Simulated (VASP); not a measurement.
# EuSi2Rh2 (I4/mmm) in VASP: single point with r2SCAN

Aim: the single point of EuSi2Rh2 with r2SCAN.

Program: VASP 6.6.1. These are calculated values, not measurements. Logs are shortened: lines on timing, memory, paths and dates and some standing lists are left out, and cuts for length are marked.

## 1. The cell of the first run

It takes space group I4/mmm (No. 139, tetragonal). Conventional cell: a = 4.091 Å, b = 4.091 Å, c = 10.213 Å, α = 90.00°, β = 90.00°, γ = 90.00°. Eu (site symmetry 4/mmm) has 10 Si at 3.18 to 3.79 Å and 8 Rh at 3.27 Å and 4 Eu at 4.09 Å within 4.2 Å. Si (site symmetry 4mm) has 4 Rh at 2.39 Å and 1 Si at 2.64 Å and 4 Eu at 3.18 Å within 3.2 Å. Within 3.3 Å of Rh (site symmetry -4m2) lie 4 Si at 2.39 Å and 4 Rh at 2.89 Å and 4 Eu at 3.27 Å.

## 2. Single point, r2SCAN, collinear spin, ferromagnetic start

POSCAR reads:

```
EuSi2Rh2
1.0
   -2.0455660002      2.0455660002      5.1066330679
    2.0455660002     -2.0455660002      5.1066330679
    2.0455660002      2.0455660002     -5.1066330679
Eu Si Rh
1 2 2
Direct
    0.0000000000      0.0000000000      0.0000000000
    0.6290165959      0.6290165959      0.0000000000
    0.3709834041      0.3709834041      0.0000000000
    0.7500000000      0.2500000000      0.5000000000
    0.2500000000      0.7500000000      0.5000000000
```

INCAR.step1 reads:

```
SYSTEM = EuSi2Rh2
PREC = Accurate ; ENCUT = 520
ISMEAR = -1 ; SIGMA = 0.1
LREAL = .FALSE. ; LASPH = .TRUE.
NELM = 150 ; ISPIN = 2
MAGMOM = 6 0 0 0 0 ; LMAXMIX = 6
NBANDS = 40 ; GGA = PE
ALGO = Normal ; EDIFF = 1E-4
LWAVE = .TRUE. ; LCHARG = .FALSE.
KPAR = 4
```

INCAR.step2 reads:

```
SYSTEM = EuSi2Rh2
PREC = Accurate ; ENCUT = 520
EDIFF = 1E-7 ; ISMEAR = -1
SIGMA = 0.1 ; LREAL = .FALSE.
LASPH = .TRUE. ; NELM = 150
ALGO = Normal ; ISIF = 2
LWAVE = .FALSE. ; LCHARG = .FALSE.
ISPIN = 2 ; MAGMOM = 6 0 0 0 0
LORBIT = 11 ; LMAXMIX = 6
METAGGA = R2SCAN ; LMIXTAU = .TRUE.
NBANDS = 40 ; ISTART = 1
KPAR = 4
```

KPOINTS reads:

```
regular mesh
0
G
  11 11 11
  0 0 0
```

Potentials or basis: VASP PAW PBE potentials, release 64 (Eu, Si, Rh_pv).

On the command line:

```
$ cat potpaw_PBE.64/Eu/POTCAR potpaw_PBE.64/Si/POTCAR potpaw_PBE.64/Rh_pv/POTCAR > POTCAR
$ cp INCAR.step1 INCAR
$ mpirun -np 4 vasp_std > vasp.out
$ cp INCAR.step2 INCAR
$ mpirun -np 4 vasp_std > vasp.out
```

OUTCAR:

```text
SYSTEM = EuSi2Rh2
   PREC = Accurate
   ENCUT = 520
   EDIFF = 1E-7
   ISMEAR = -1
   LREAL = .FALSE.
   LASPH = .TRUE.
   NELM = 150
   ISIF = 2
   ISPIN = 2
   LORBIT = 11
   METAGGA = R2SCAN
   ISTART = 1

 ion  position               nearest neighbor table
   1  0.000  0.000  0.000-   2 3.18   2 3.18   2 3.18   3 3.18   2 3.18   3 3.18   3 3.18   3 3.18
                             5 3.27   4 3.27   5 3.27   4 3.27   4 3.27   4 3.27   5 3.27   5 3.27
   2  0.629  0.629  0.000-   4 2.39   5 2.39   5 2.39   4 2.39   3 2.64   1 3.18   1 3.18   1 3.18
                             1 3.18
   3  0.371  0.371  0.000-   4 2.39   5 2.39   5 2.39   4 2.39   2 2.64   1 3.18   1 3.18   1 3.18
                             1 3.18
   4  0.750  0.250  0.500-   2 2.39   3 2.39   3 2.39   2 2.39   5 2.89   5 2.89   5 2.89   5 2.89
                             1 3.27   1 3.27   1 3.27   1 3.27
   5  0.250  0.750  0.500-   2 2.39   3 2.39   3 2.39   2 2.39   4 2.89   4 2.89   4 2.89   4 2.89
                             1 3.27   1 3.27   1 3.27   1 3.27

  LATTYP: Found a body centered tetragonal cell.
 ALAT       =     4.0911320004
 C/A-ratio  =     2.4964401380

  Lattice vectors:

 A1 = (  -2.0455660002,   2.0455660002,   5.1066330679)
 A2 = (   2.0455660002,  -2.0455660002,   5.1066330679)
 A3 = (   2.0455660002,   2.0455660002,  -5.1066330679)

Analysis of symmetry for initial positions (statically):
=====================================================================
 Subroutine PRICEL returns:
 Original cell was already a primitive cell.

 Routine SETGRP: Setting up the symmetry group for a
 body centered tetragonal supercell.

 Subroutine GETGRP returns: Found 16 space group operations
 (whereof 16 operations were pure point group operations)
 out of a pool of 16 trial point group operations.

The static configuration has the point symmetry D_4h.

Analysis of symmetry for dynamics (positions and initial velocities):
=====================================================================
 Subroutine PRICEL returns:
 Original cell was already a primitive cell.

 Routine SETGRP: Setting up the symmetry group for a
 body centered tetragonal supercell.

 Subroutine GETGRP returns: Found 16 space group operations
 (whereof 16 operations were pure point group operations)
 out of a pool of 16 trial point group operations.

The dynamic configuration has the point symmetry D_4h.

Analysis of structural, dynamic, and magnetic symmetry:
=====================================================================
 Subroutine PRICEL returns:
 Original cell was already a primitive cell.

 Routine SETGRP: Setting up the symmetry group for a
 body centered tetragonal supercell.

 Subroutine GETGRP returns: Found 16 space group operations
 (whereof 16 operations were pure point group operations)
 out of a pool of 16 trial point group operations.

The overall configuration has the point symmetry D_4h.

 Subroutine INISYM returns: Found 16 space group operations
 (whereof 16 operations are pure point group operations),
 and found     1 'primitive' translations

----------------------------------------------------------------------------------------

                                     Primitive cell

  volume of cell :      85.4716

  direct lattice vectors                    reciprocal lattice vectors
    -2.045566000  2.045566000  5.106633068     0.000000000  0.244431126  0.097911871
     2.045566000 -2.045566000  5.106633068     0.244431126  0.000000000  0.097911871
     2.045566000  2.045566000 -5.106633068     0.244431126  0.244431126  0.000000000

  length of vectors
     5.869104004  5.869104004  5.869104004     0.263312191  0.263312191  0.345677813

  position of ions in fractional coordinates (direct lattice)
     0.000000000  0.000000000  0.000000000
     0.629016596  0.629016596  0.000000000
     0.370983404  0.370983404  0.000000000
     0.750000000  0.250000000  0.500000000
     0.250000000  0.750000000  0.500000000

  ion indices of the primitive-cell ions
   primitive index   ion index
                 1           1
                 2           2
                 3           3
                 4           4
                 5           5

----------------------------------------------------------------------------------------

 KPOINTS: regular mesh

Automatic generation of k-mesh.
 Grid dimensions read from file:
 generate k-points for:   11   11   11

 Generating k-lattice:

  Cartesian coordinates                     Fractional coordinates (reciprocal lattice)
     0.000000000  0.022221011  0.008901079     0.090909091  0.000000000  0.000000000
     0.022221011  0.000000000  0.008901079     0.000000000  0.090909091  0.000000000
     0.022221011  0.022221011  0.000000000     0.000000000  0.000000000  0.090909091

  Length of vectors
     0.023937472  0.023937472  0.031425256

  Shift w.r.t. Gamma in fractional coordinates (k-lattice)
     0.000000000  0.000000000  0.000000000

 Subroutine IBZKPT returns following result:
 ===========================================

 Found    126 irreducible k-points:

 Following reciprocal coordinates:
            Coordinates               Weight
  0.000000  0.000000  0.000000      1.000000
  0.090909  0.000000 -0.000000      8.000000
  0.181818  0.000000 -0.000000      8.000000
  0.272727  0.000000 -0.000000      8.000000
  0.363636  0.000000  0.000000      8.000000
  0.454545  0.000000 -0.000000      8.000000
[... 16 lines left out ...]
 -0.272727  0.181818  0.000000     16.000000
 -0.181818  0.181818  0.000000      4.000000
 [... further k-points ...]
   k-points           NKPTS =    126   k-points in BZ     NKDIM =    126   number of bands    NBANDS=     40
   number of dos      NEDOS =    301   number of ions     NIONS =      5
   total plane-waves  NPLWV = 110592
   dimension x,y,z NGX =    48 NGY =   48 NGZ =   48
   dimension x,y,z NGXF=    96 NGYF=   96 NGZF=   96
   ions per type =               1   2   2
   NGX,Y,Z   is equivalent  to a cutoff of  13.60, 13.60, 13.60 a.u.
   NGXF,Y,Z  is equivalent  to a cutoff of  27.19, 27.19, 27.19 a.u.
 SYSTEM =  EuSi2Rh2
   PREC   = accura    normal or accurate (medium, high low for compatibility)
   ISTART =      1    job   : 0-new  1-cont  2-samecut
   ICHARG =      0    charge: 1-file 2-atom 10-const
   ISPIN  =      2    spin polarized calculation?
   LNONCOLLINEAR =      F non collinear calculations
   LSORBIT =      F    spin-orbit coupling
   LASPH  =      T    aspherical Exc in radial PAW
   ENCUT  =  520.0 eV  38.22 Ry    6.18 a.u.  10.91 10.91 10.91*2*pi/ulx,y,z
   NELM   =    150;   NELMIN=  2; NELMDL=  0     # of ELM steps
   EDIFF  = 0.1E-06   stopping-criterion for ELM
   LREAL  =      F    real-space projection
   EDIFFG = 0.1E-05   stopping-criterion for IOM
   NSW    =      0    number of steps for IOM
   IBRION =     -1    ionic relax: 0-MD 1-quasi-New 2-CG
   NFREE  =      0    steps in history (QN), initial steepest desc. (CG)
   ISIF   =      2    stress and relaxation
   ISYM   =      2    0-nonsym 1-usesym 2-fastsym
   POTIM  = 0.5000    time-step for ionic-motion
   TEBEG  =    0.0;   TEEND  =   0.0 temperature during run
   PSTRESS=    0.0 pullay stress
   NELECT =      55.0000    total number of electrons
   NUPDOWN=      -1.0000    fix difference up-down
   EMIN   =  10.00;   EMAX   =-10.00  energy-range for DOS
   EFERMI =   0.00;   METHOD = LEGACY
   ISMEAR =    -1;   SIGMA  =   0.10  broadening in eV -4-tet -1-fermi 0-gaus
   EFERMI_NEDOS =   21; number of points for ismear=-14 and -15
   IALGO  =     38    algorithm
   IMIX   =      4    mixing-type and parameters
     AMIX     =   0.40;   BMIX     =  1.00
     AMIX_MAG =   1.60;   BMIX_MAG =  1.00
  volume/ion in A,a.u.               =      17.09       115.36
  Fermi-wavevector in a.u.,A,eV,Ry     =   1.413368  2.670878 27.179113  1.997608
  Thomas-Fermi vector in A             =   2.535021
   LORBIT       =     11    0 simple, 1 ext, 2 COOP (PROOUT), +10 PAW based schemes
   METAGGA = R2SCAN    functional components
   LHFCALC =     F    Hartree Fock is set to
   AEXX    =    0.0000 exact exchange contribution
   IVDW    =     0    specifies the selected vdW correction
   LEPSILON=     F    determine dielectric tensor
   LRPA    =     F    only Hartree local field effects (RPA)
 spin polarized calculation
  energy-cutoff  :      520.00
  volume of cell :       85.47
 maximum number of plane-waves:      2324
 NGX is ok and might be reduce to    48
   NGX = 21   NGY = 21   NGZ = 21

 number of electron      54.9999999 magnetization       6.8904788

 Free energy of the ion-electron system (eV)
  ---------------------------------------------------
  ext. energy  EPLUGINS =         0.00000000
  ---------------------------------------------------
  free energy    TOTEN  =      -110.94049654 eV

  energy without entropy =     -110.82657691  energy(sigma->0) =     -110.88353672

 E-fermi :   8.1664     XC(G=0): -12.5788

 val. band max:        8.1636941068   @ k =   0.2727   0.1818   0.0909
 cond. band min:       8.1705839917   @ k =  -0.3636  -0.3636   0.3636
 fundamental gap:      0.0068898849
 Fermi energy:         8.1663583429

 spin component 1

 k-point     1 :       0.0000    0.0000    0.0000
  band No.  band energies     occupation
      1     -40.1703      1.00000
      2     -40.1703      1.00000
      3     -39.9806      1.00000
      4     -39.9806      1.00000
      5     -39.9334      1.00000
      6     -39.8885      1.00000
[... 31 lines left out ...]
     38      13.3247      0.00000
     39      13.9780      0.00000

 k-point     2 :       0.0909    0.0000   -0.0000
  band No.  band energies     occupation
      1     -40.1668      1.00000
      2     -40.1665      1.00000
      3     -39.9848      1.00000
      4     -39.9845      1.00000
      5     -39.9325      1.00000
      6     -39.8893      1.00000
[... 913 lines left out ...]
     38      13.4824      0.00000
     39      13.9862      0.00000

 k-point    24 :      -0.1818    0.1818    0.0000
  band No.  band energies     occupation
      1     -40.1780      1.00000
      2     -40.1098      1.00000
      3     -40.0444      1.00000
      4     -39.9750      1.00000
      5     -39.9266      1.00000
      6     -39.8948      1.00000
[... 31 lines left out ...]
     38      13.4061      0.00000
     39      14.4025      0.00000

 [... further k-points ...]

 spin component 2

 k-point     1 :       0.0000    0.0000    0.0000
  band No.  band energies     occupation
      1     -40.1705      1.00000
      2     -40.1705      1.00000
      3     -39.9804      1.00000
      4     -39.9804      1.00000
      5     -39.9550      1.00000
      6     -39.9100      1.00000
[... 31 lines left out ...]
     38      14.3454      0.00000
     39      15.0137      0.00000

 k-point     2 :       0.0909    0.0000   -0.0000
  band No.  band energies     occupation
      1     -40.1670      1.00000
      2     -40.1667      1.00000
      3     -39.9846      1.00000
      4     -39.9842      1.00000
      5     -39.9541      1.00000
      6     -39.9108      1.00000
[... 913 lines left out ...]
     38      14.6616      0.00000
     39      14.8133      0.00000

 k-point    24 :      -0.1818    0.1818    0.0000
  band No.  band energies     occupation
      1     -40.1783      1.00000
      2     -40.1099      1.00000
      3     -40.0443      1.00000
      4     -39.9748      1.00000
      5     -39.9482      1.00000
      6     -39.9163      1.00000
[... 31 lines left out ...]
     38      14.4502      0.00000
     39      15.3235      0.00000

 [... further k-points ...]

 [bands above 39 left out]

------------------------ aborting loop because EDIFF is reached ----------------------------------------

  FORCE on cell =-STRESS in cart. coord.  units (eV):
  Direction    XX          YY          ZZ          XY          YZ          ZX
  --------------------------------------------------------------------------------------
  -------------------------------------------------------------------------------------
  Total        0.0067165      0.0067165     -0.0803849      0.0000000      0.0000000      0.0000000
  in kB        0.1259019      0.1259019     -1.5068269      0.0000000      0.0000000      0.0000000
  external PRESSURE =      -0.4183410 kB  Pullay stress =       0.0000000 kB

 VOLUME and BASIS-vectors are now :
 -----------------------------------------------------------------------------
  energy-cutoff  :      520.00
  volume of cell :       85.47
      direct lattice vectors                 reciprocal lattice vectors
    -2.045566000  2.045566000  5.106633068     0.000000000  0.244431126  0.097911871
     2.045566000 -2.045566000  5.106633068     0.244431126  0.000000000  0.097911871
     2.045566000  2.045566000 -5.106633068     0.244431126  0.244431126  0.000000000

 POSITION                                       TOTAL-FORCE (eV/Angst)
 -----------------------------------------------------------------------------------
      0.00000      0.00000      0.00000         0.000000      0.000000     -0.000000
      0.00000      0.00000      6.42431         0.000000      0.000000     -0.054200
      0.00000      0.00000      3.78895        -0.000000     -0.000000      0.054200
      0.00000      2.04557      2.55332         0.000000      0.000000     -0.000000
      2.04557      0.00000      2.55332         0.000000      0.000000     -0.000000
 -----------------------------------------------------------------------------------
    total drift:                                0.000000     -0.000000      0.000000

  FREE ENERGIE OF THE ION-ELECTRON SYSTEM (eV)
  ---------------------------------------------------
  free  energy   TOTEN  =      -110.9404965414 eV

  energy  without entropy=     -110.8265769076  energy(sigma->0) =     -110.88353672

 total charge

# of ion       s       p       d       f       tot
--------------------------------------------------
    1        2.049   5.799   0.396   6.530  14.774
    2        0.758   0.895   0.000   0.000   1.654
    3        0.758   0.895   0.000   0.000   1.654
    4        0.405   6.333   7.262   0.000  13.999
    5        0.405   6.333   7.262   0.000  13.999
--------------------------------------------------
tot          4.375  20.255  14.920   6.530  46.080

 magnetization (x)

# of ion       s       p       d       f       tot
--------------------------------------------------
    1       -0.021  -0.179   0.095   6.497   6.391
    2       -0.007  -0.003   0.000   0.000  -0.011
    3       -0.007  -0.003   0.000   0.000  -0.011
    4       -0.002   0.003  -0.009   0.000  -0.008
    5       -0.002   0.003  -0.009   0.000  -0.008
--------------------------------------------------
tot         -0.040  -0.180   0.077   6.497   6.354
```

It took 1.8 h on 4 MPI ranks of AMD EPYC 7R43 (Zen 3), shared host; peak memory 0.92 GiB.

What came out:

- Free energy: -110.9405 eV
- Pressure: 0.0 GPa
- Largest force: 0.054 eV/Å
- Net moment: 6.89 μB per cell
- Site moments: Eu +6.39; Si -0.01; Rh -0.01 μB
- Valence electrons inside the program's atomic spheres: Eu 14.77; Si 1.65; Rh 14.00

Forces on the atoms (eV/Å):
```
Eu   0.000  0.000  0.000
Si   0.000  0.000 -0.054
Si   0.000  0.000  0.054
Rh   0.000  0.000  0.000
Rh   0.000  0.000  0.000
```

Caveat: the PAW data sets were made with another functional, which shifts forces and pressure a little; spin-orbit coupling is left out, which moves the levels of the heavy elements; semilocal functionals describe open f shells poorly, which spoils levels, moments and volumes. The state reached can hang on the start; a lower one may exist.
